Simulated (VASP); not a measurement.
# Si (P6_3/mmc) in VASP: a series of runs

Runs on Si. Level: PBE. Tasks: single point.

All numbers are computed with VASP 6.6.1; they aren't measurements. Logs are shortened: lines on timing, memory, paths and dates and some standing lists are left out, and cuts for length are marked.

## (1) The cell of the first run

The structure is hexagonal, space group P6_3/mmc (No. 194). The conventional cell has a = 2.484 Å, b = 2.484 Å, c = 4.220 Å, α = 90.00°, β = 90.00°, γ = 120.00°. Si (site symmetry -6m2) has 12 Si at 2.48 to 2.55 Å within 3.3 Å.

## (2) Single point, PBE

Contents of INCAR:

```
PREC     = Accurate       # precision mode
ENCUT    = 500            # plane-wave cutoff, eV
EDIFF    = 1E-6           # SCF threshold, eV
ISMEAR   = -1             # smearing method
SIGMA    = 0.15           # smearing width, eV
LREAL    = F              # projectors in reciprocal space
LASPH    = T              # aspherical terms in the spheres
NELM     = 120            # most SCF steps
ALGO     = Normal         # electronic algorithm
ISIF     = 2              # what is computed and relaxed
LWAVE    = F              # write WAVECAR
LCHARG   = F              # write CHGCAR
GGA      = PE             # functional
NBANDS   = 11             # bands
GGA_COMPAT= F
```

Contents of KPOINTS:

```
regular mesh
0
Gamma
  13 13 7
```

Contents of POSCAR:

```
Si
1.0
    2.4840726961      0.0000000000      0.0000000000
   -1.2420363480      2.1512699714      0.0000000000
    0.0000000000      0.0000000000      4.2200776735
Si
2
Direct
    0.3333333333      0.6666666667      0.2500000000
    0.6666666667      0.3333333333      0.7500000000
```

Potentials or basis: VASP PAW PBE potentials, release 64 (Si).

Started as:

```
> cat potpaw_PBE.64/Si/POTCAR > POTCAR
> mpirun -np 1 vasp_std > vasp.out
```

OUTCAR:

```text
PREC = Accurate
   ENCUT = 500
   EDIFF = 1E-6
   ISMEAR = -1
   LREAL = F
   LASPH = T
   NELM = 120
   ISIF = 2
   GGA = PE

 ion  position               nearest neighbor table
   1  0.333  0.667  0.250-   2 2.55   2 2.55   2 2.55   2 2.55   2 2.55   2 2.55
   2  0.667  0.333  0.750-   1 2.55   1 2.55   1 2.55   1 2.55   1 2.55   1 2.55

  LATTYP: Found a hexagonal cell.
 ALAT       =     2.4840726961
 C/A-ratio  =     1.6988543371

  Lattice vectors:

 A1 = (   2.4840726961,   0.0000000000,   0.0000000000)
 A2 = (  -1.2420363480,   2.1512699714,   0.0000000000)
 A3 = (   0.0000000000,   0.0000000000,   4.2200776735)

Analysis of symmetry for initial positions (statically):
=====================================================================
 Subroutine PRICEL returns:
 Original cell was already a primitive cell.

 Routine SETGRP: Setting up the symmetry group for a
 hexagonal supercell.

 Subroutine GETGRP returns: Found 24 space group operations
 (whereof 12 operations were pure point group operations)
 out of a pool of 24 trial point group operations.

The static configuration has the point symmetry D_3d.
 The point group associated with its full space group is D_6h.

Analysis of symmetry for dynamics (positions and initial velocities):
=====================================================================
 Subroutine PRICEL returns:
 Original cell was already a primitive cell.

 Routine SETGRP: Setting up the symmetry group for a
 hexagonal supercell.

 Subroutine GETGRP returns: Found 24 space group operations
 (whereof 12 operations were pure point group operations)
 out of a pool of 24 trial point group operations.

The dynamic configuration has the point symmetry D_3d.
 The point group associated with its full space group is D_6h.

 Subroutine INISYM returns: Found 24 space group operations
 (whereof 12 operations are pure point group operations),
 and found     1 'primitive' translations

----------------------------------------------------------------------------------------

                                     Primitive cell

  volume of cell :      22.5517

  direct lattice vectors                    reciprocal lattice vectors
     2.484072696  0.000000000  0.000000000     0.402564708  0.232420852  0.000000000
    -1.242036348  2.151269971  0.000000000     0.000000000  0.464841704  0.000000000
     0.000000000  0.000000000  4.220077673     0.000000000  0.000000000  0.236962463

  length of vectors
     2.484072696  2.484072620  4.220077673     0.464841690  0.464841704  0.236962463

  position of ions in fractional coordinates (direct lattice)
     0.333333333  0.666666667  0.250000000
     0.666666667  0.333333333  0.750000000

  ion indices of the primitive-cell ions
   primitive index   ion index
                 1           1
                 2           2

----------------------------------------------------------------------------------------

 KPOINTS: regular mesh

Automatic generation of k-mesh.
 Grid dimensions read from file:
 generate k-points for:   13   13    7

 Generating k-lattice:

  Cartesian coordinates                     Fractional coordinates (reciprocal lattice)
     0.030966516  0.017878527  0.000000000     0.076923077  0.000000000  0.000000000
     0.000000000  0.035757054  0.000000000     0.000000000  0.076923077  0.000000000
     0.000000000  0.000000000  0.033851780     0.000000000  0.000000000  0.142857143

  Length of vectors
     0.035757053  0.035757054  0.033851780

  Shift w.r.t. Gamma in fractional coordinates (k-lattice)
     0.000000000  0.000000000  0.000000000

 Subroutine IBZKPT returns following result:
 ===========================================

 Found     84 irreducible k-points:

 Following reciprocal coordinates:
            Coordinates               Weight
  0.000000  0.000000  0.000000      1.000000
  0.076923  0.000000  0.000000      6.000000
  0.153846  0.000000  0.000000      6.000000
  0.230769  0.000000  0.000000      6.000000
  0.307692  0.000000  0.000000      6.000000
  0.384615 -0.000000  0.000000      6.000000
[... 16 lines left out ...]
  0.076923  0.000000  0.142857     12.000000
  0.153846  0.000000  0.142857     12.000000
 [... further k-points ...]
   k-points           NKPTS =     84   k-points in BZ     NKDIM =     84   number of bands    NBANDS=     11
   number of dos      NEDOS =    301   number of ions     NIONS =      2
   total plane-waves  NPLWV =  10368
   dimension x,y,z NGX =    18 NGY =   18 NGZ =   32
   dimension x,y,z NGXF=    36 NGYF=   36 NGZF=   64
   ions per type =               2
   NGX,Y,Z   is equivalent  to a cutoff of  12.05, 12.05, 12.61 a.u.
   NGXF,Y,Z  is equivalent  to a cutoff of  24.09, 24.09, 25.21 a.u.
 SYSTEM =  unknown system
   PREC   = accura    normal or accurate (medium, high low for compatibility)
   ISTART =      0    job   : 0-new  1-cont  2-samecut
   ICHARG =      2    charge: 1-file 2-atom 10-const
   ISPIN  =      1    spin polarized calculation?
   LNONCOLLINEAR =      F non collinear calculations
   LSORBIT =      F    spin-orbit coupling
   LASPH  =      T    aspherical Exc in radial PAW
   ENCUT  =  500.0 eV  36.75 Ry    6.06 a.u.   4.53  4.53  7.69*2*pi/ulx,y,z
   NELM   =    120;   NELMIN=  2; NELMDL= -5     # of ELM steps
   EDIFF  = 0.1E-05   stopping-criterion for ELM
   LREAL  =      F    real-space projection
[... 7 lines left out ...]
   TEBEG  =    0.0;   TEEND  =   0.0 temperature during run
   PSTRESS=    0.0 pullay stress
   NELECT =       8.0000    total number of electrons
   NUPDOWN=      -1.0000    fix difference up-down
   EMIN   =  10.00;   EMAX   =-10.00  energy-range for DOS
   EFERMI =   0.00;   METHOD = LEGACY
   ISMEAR =    -1;   SIGMA  =   0.15  broadening in eV -4-tet -1-fermi 0-gaus
   EFERMI_NEDOS =   21; number of points for ismear=-14 and -15
   IALGO  =     38    algorithm
   IMIX   =      4    mixing-type and parameters
     AMIX     =   0.40;   BMIX     =  1.00
     AMIX_MAG =   1.60;   BMIX_MAG =  1.00
  volume/ion in A,a.u.               =      11.28        76.09
  Fermi-wavevector in a.u.,A,eV,Ry     =   1.158897  2.189998 18.273208  1.343043
  Thomas-Fermi vector in A             =   2.295495
   LORBIT       =      0    0 simple, 1 ext, 2 COOP (PROOUT), +10 PAW based schemes
   GGA     = PE    functional components
   LHFCALC =     F    Hartree Fock is set to
   AEXX    =    0.0000 exact exchange contribution
   IVDW    =     0    specifies the selected vdW correction
   LEPSILON=     F    determine dielectric tensor
   LRPA    =     F    only Hartree local field effects (RPA)
 non-spin polarized calculation
  energy-cutoff  :      500.00
  volume of cell :       22.55
 maximum number of plane-waves:       598
 NGX is ok and might be reduce to    18
   NGX =  9   NGY =  9   NGZ = 15

 number of electron       8.0000000 magnetization

 Free energy of the ion-electron system (eV)
  ---------------------------------------------------
  ext. energy  EPLUGINS =         0.00000000
  ---------------------------------------------------
  free energy    TOTEN  =        -9.29138391 eV

  energy without entropy =       -9.23952425  energy(sigma->0) =       -9.26545408

 E-fermi :  13.7850     XC(G=0): -12.2304

 val. band max:       13.7197058682   @ k =   0.3846   0.1538   0.2857
 cond. band min:      13.8069605579   @ k =   0.3077   0.1538   0.2857
 fundamental gap:      0.0872546896
 Fermi energy:        13.7850365263

 k-point     1 :       0.0000    0.0000    0.0000
  band No.  band energies     occupation
      1      -3.1646      2.00000
      2       4.7483      2.00000
      3       4.8967      2.00000
      4      24.8031      0.00000
      5      24.8032      0.00000
      6      25.3849      0.00000
      7      25.3849      0.00000
      8      25.4379      0.00000
      9      27.1130      0.00000
     10      29.5269      0.00000
     11      30.6101      0.00000

 k-point     2 :       0.0769    0.0000    0.0000
  band No.  band energies     occupation
      1      -2.9788      2.00000
      2       4.9285      2.00000
      3       5.0707      2.00000
      4      21.8671      0.00000
      5      23.1776      0.00000
      6      24.6720      0.00000
      7      26.5876      0.00000
      8      27.0933      0.00000
      9      27.3243      0.00000
     10      28.4958      0.00000
     11      29.1354      0.00000

 k-point     3 :       0.1538    0.0000    0.0000
  band No.  band energies     occupation
      1      -2.4228      2.00000
      2       5.4655      2.00000
      3       5.5927      2.00000
      4      18.2300      0.00000
      5      21.6114      0.00000
      6      23.3661      0.00000
      7      24.9338      0.00000
      8      25.5110      0.00000
      9      27.7250      0.00000
     10      27.8181      0.00000
     11      28.1155      0.00000

 k-point     4 :       0.2308    0.0000    0.0000
  band No.  band energies     occupation
      1      -1.5001      2.00000
      2       6.3450      2.00000
      3       6.4620      2.00000
      4      14.7404      0.00342
      5      20.3572      0.00000
      6      21.2317      0.00000
      7      22.2397      0.00000
      8      22.9674      0.00000
      9      26.6244      0.00000
     10      27.9454      0.00000
     11      27.9829      0.00000
[... 239 lines left out ...]
 k-point    22 :       0.0000    0.0000    0.1429
  band No.  band energies     occupation
      1      -2.9981      2.00000
      2       2.7347      2.00000
      3       7.2039      2.00000
      4      22.7863      0.00000
      5      24.9321      0.00000
      6      24.9321      0.00000
      7      25.5248      0.00000
      8      25.5248      0.00000
      9      29.1549      0.00000
     10      29.5877      0.00000
     11      29.6223      0.00000

 k-point    23 :       0.0769    0.0000    0.1429
  band No.  band energies     occupation
      1      -2.8125      2.00000
      2       2.9144      2.00000
      3       7.3778      2.00000
      4      21.8689      0.00000
      5      23.0789      0.00000
      6      23.3152      0.00000
      7      25.5428      0.00000
      8      27.0110      0.00000
      9      27.4071      0.00000
     10      28.1066      0.00000
     11      29.3014      0.00000

 k-point    24 :       0.1538    0.0000    0.1429
  band No.  band energies     occupation
      1      -2.2570      2.00000
      2       3.4518      2.00000
      3       7.8968      2.00000
      4      18.3587      0.00000
      5      21.7509      0.00000
      6      22.8768      0.00000
      7      23.3127      0.00000
      8      25.0784      0.00000
      9      26.5492      0.00000
     10      27.4184      0.00000
     11      29.7875      0.00000

 [... further k-points ...]
[... 5 lines left out ...]
  --------------------------------------------------------------------------------------
  -------------------------------------------------------------------------------------
  Total        5.1247087      5.1247083      5.1763071      0.0000000      0.0000000      0.0000000
  in kB      364.0827529    364.0827230    367.7485381      0.0000000      0.0000000      0.0000000
  external PRESSURE =     365.3046713 kB  Pullay stress =       0.0000000 kB

 VOLUME and BASIS-vectors are now :
 -----------------------------------------------------------------------------
  energy-cutoff  :      500.00
  volume of cell :       22.55
      direct lattice vectors                 reciprocal lattice vectors
     2.484072696  0.000000000  0.000000000     0.402564708  0.232420852  0.000000000
    -1.242036348  2.151269971  0.000000000     0.000000000  0.464841704  0.000000000
     0.000000000  0.000000000  4.220077673     0.000000000  0.000000000  0.236962463

 POSITION                                       TOTAL-FORCE (eV/Angst)
 -----------------------------------------------------------------------------------
     -0.00000      1.43418      1.05502         0.000000     -0.000000      0.000000
      1.24204      0.71709      3.16506        -0.000000      0.000000      0.000000
 -----------------------------------------------------------------------------------
    total drift:                               -0.000000      0.000000     -0.000000

  FREE ENERGIE OF THE ION-ELECTRON SYSTEM (eV)
  ---------------------------------------------------
  free  energy   TOTEN  =        -9.2913839099 eV

  energy  without entropy=       -9.2395242453  energy(sigma->0) =       -9.26545408
```

Run time: 21 s. Hardware: 1 thread of Intel Xeon 8259CL, shared host; peak memory 0.13 GiB.

Results:

```
Free energy            : -9.2914 eV
Pressure               : 36.5 GPa
Band gap on the k mesh : zero (band 4 reaches 24.80 eV, above the bottom of band 5 at 10.66 eV)
```

Levels at points of the mesh, in eV from the Fermi level:
```tsv
k point	band 1	band 2	band 3	band 4	band 5	band 6	band 7	band 8	band 9
(0.00, 0.00, 0.00)	-16.95	-9.04	-8.89	11.02	11.02	11.60	11.60	11.65	13.33
```

## (3) Single point, PBE

This run uses another cell than the first one, of 11.54 Å³/atom, 1.024 times its volume.

Contents of INCAR:

```
SYSTEM = Si
PREC = Accurate
ENCUT = 500
EDIFF = 1E-6
ISMEAR = -1
SIGMA = 0.15
LREAL = .False.
LASPH = .True.
NELM = 120
ALGO = Normal
ISIF = 2
LWAVE = .False.
LCHARG = .True.
GGA = PE
LELF = .True.
LVHAR = .True.
NBANDS = 11
GGA_COMPAT = .False.
```

Contents of KPOINTS:

```
regular mesh
0
Gamma
  13 13 7
  0 0 0
```

Contents of POSCAR:

```
Si
1.0
    2.5036331289      0.0000000000      0.0000000000
   -1.2518165645      2.1682098025      0.0000000000
    0.0000000000      0.0000000000      4.2533079997
Si
2
Direct
    0.3333333333      0.6666666667      0.2500000000
    0.6666666667      0.3333333333      0.7500000000
```

Potentials or basis: VASP PAW PBE potentials, release 64 (Si).

Started as:

```
> cat potpaw_PBE.64/Si/POTCAR > POTCAR
> mpirun -np 1 vasp_std > vasp.out
```

Wall time 20 s (1 thread of Intel Xeon 8259CL, shared host); peak memory 0.14 GiB.

Results (log left out):

```
Free energy            : -9.4047 eV
Pressure               : 31.2 GPa
Band gap on the k mesh : zero (band 4 reaches 24.21 eV, above the bottom of band 5 at 10.31 eV)
```

Stress tensor (GPa, compression positive):
```
31.12  0.00  0.00
 0.00 31.12  0.00
 0.00  0.00 31.24
```

Levels at points of the mesh, in eV from the Fermi level:
```
           k point  band 2  band 3  band 4  band 5  band 6  band 7
(0.00, 0.00, 0.00)   -8.95   -8.72   10.79   10.79   11.47   11.47
```

## (4) Single point, PBE

This run uses another cell than the first one, of 11.81 Å³/atom, 1.048 times its volume.

Contents of INCAR:

```
SYSTEM = Si
PREC = Accurate ; ENCUT = 500
EDIFF = 1E-6 ; ISMEAR = -1
SIGMA = 0.15 ; LREAL = .FALSE.
LASPH = .TRUE. ; NELM = 120
ALGO = Normal ; ISIF = 2
LWAVE = .FALSE. ; LCHARG = .FALSE.
GGA = PE ; NBANDS = 11
GGA_COMPAT = .FALSE.
```

Contents of KPOINTS:

```
Automatic mesh
0
G
  13 13 7
  0 0 0
```

Contents of POSCAR:

```
Si
1.0
    2.5228926022      0.0000000000      0.0000000000
   -1.2614463011      2.1848889949      0.0000000000
    0.0000000000      0.0000000000      4.2860270394
Si
2
Direct
    0.3333333333      0.6666666667      0.2500000000
    0.6666666667      0.3333333333      0.7500000000
```

Started as:

```
> cat potpaw_PBE.64/Si/POTCAR > POTCAR
> mpirun -np 1 vasp_std > vasp.out
```

It took 21 s on 1 thread of Intel Xeon 8259CL, shared host; peak memory 0.13 GiB.

The run converged. Its results:

```yaml
Free_energy: -9.5010 eV
Pressure: 26.4 GPa
Band_gap_on_the_k_mesh: zero (band 4 reaches 23.65 eV, above the bottom of band 5 at 9.98 eV)
```

Stress tensor (GPa, compression positive):
```
26.41  0.00  0.00
 0.00 26.41  0.00
 0.00  0.00 26.30
```

Levels at points of the mesh, in eV from the Fermi level:
```
           k point  band 1  band 2  band 3  band 4  band 5  band 6  band 7  band 8  band 9
(0.00, 0.00, 0.00)  -16.47   -8.87   -8.55   10.57   10.57   11.33   11.33   11.48   12.70
```

## (5) Summary

```csv
cell,gap on the mesh (eV),pressure (GPa)
"a = 2.484, b = 2.484, c = 4.220 Å, angles 90.0, 90.0, 120.0°, 2 atoms",none,36.5
"a = 2.504, b = 2.504, c = 4.253 Å, angles 90.0, 90.0, 120.0°, 2 atoms",none,31.2
"a = 2.523, b = 2.523, c = 4.286 Å, angles 90.0, 90.0, 120.0°, 2 atoms",none,26.4
```

Alike in all rows: task single point; level PBE; potentials or basis VASP PAW PBE potentials, release 64 (Si); no spin polarisation; k mesh 13 × 13 × 7; cutoff (eV) 500; smearing fermi-dirac 0.15 eV.

Absolute energies hang on the potentials; compare differences alone.
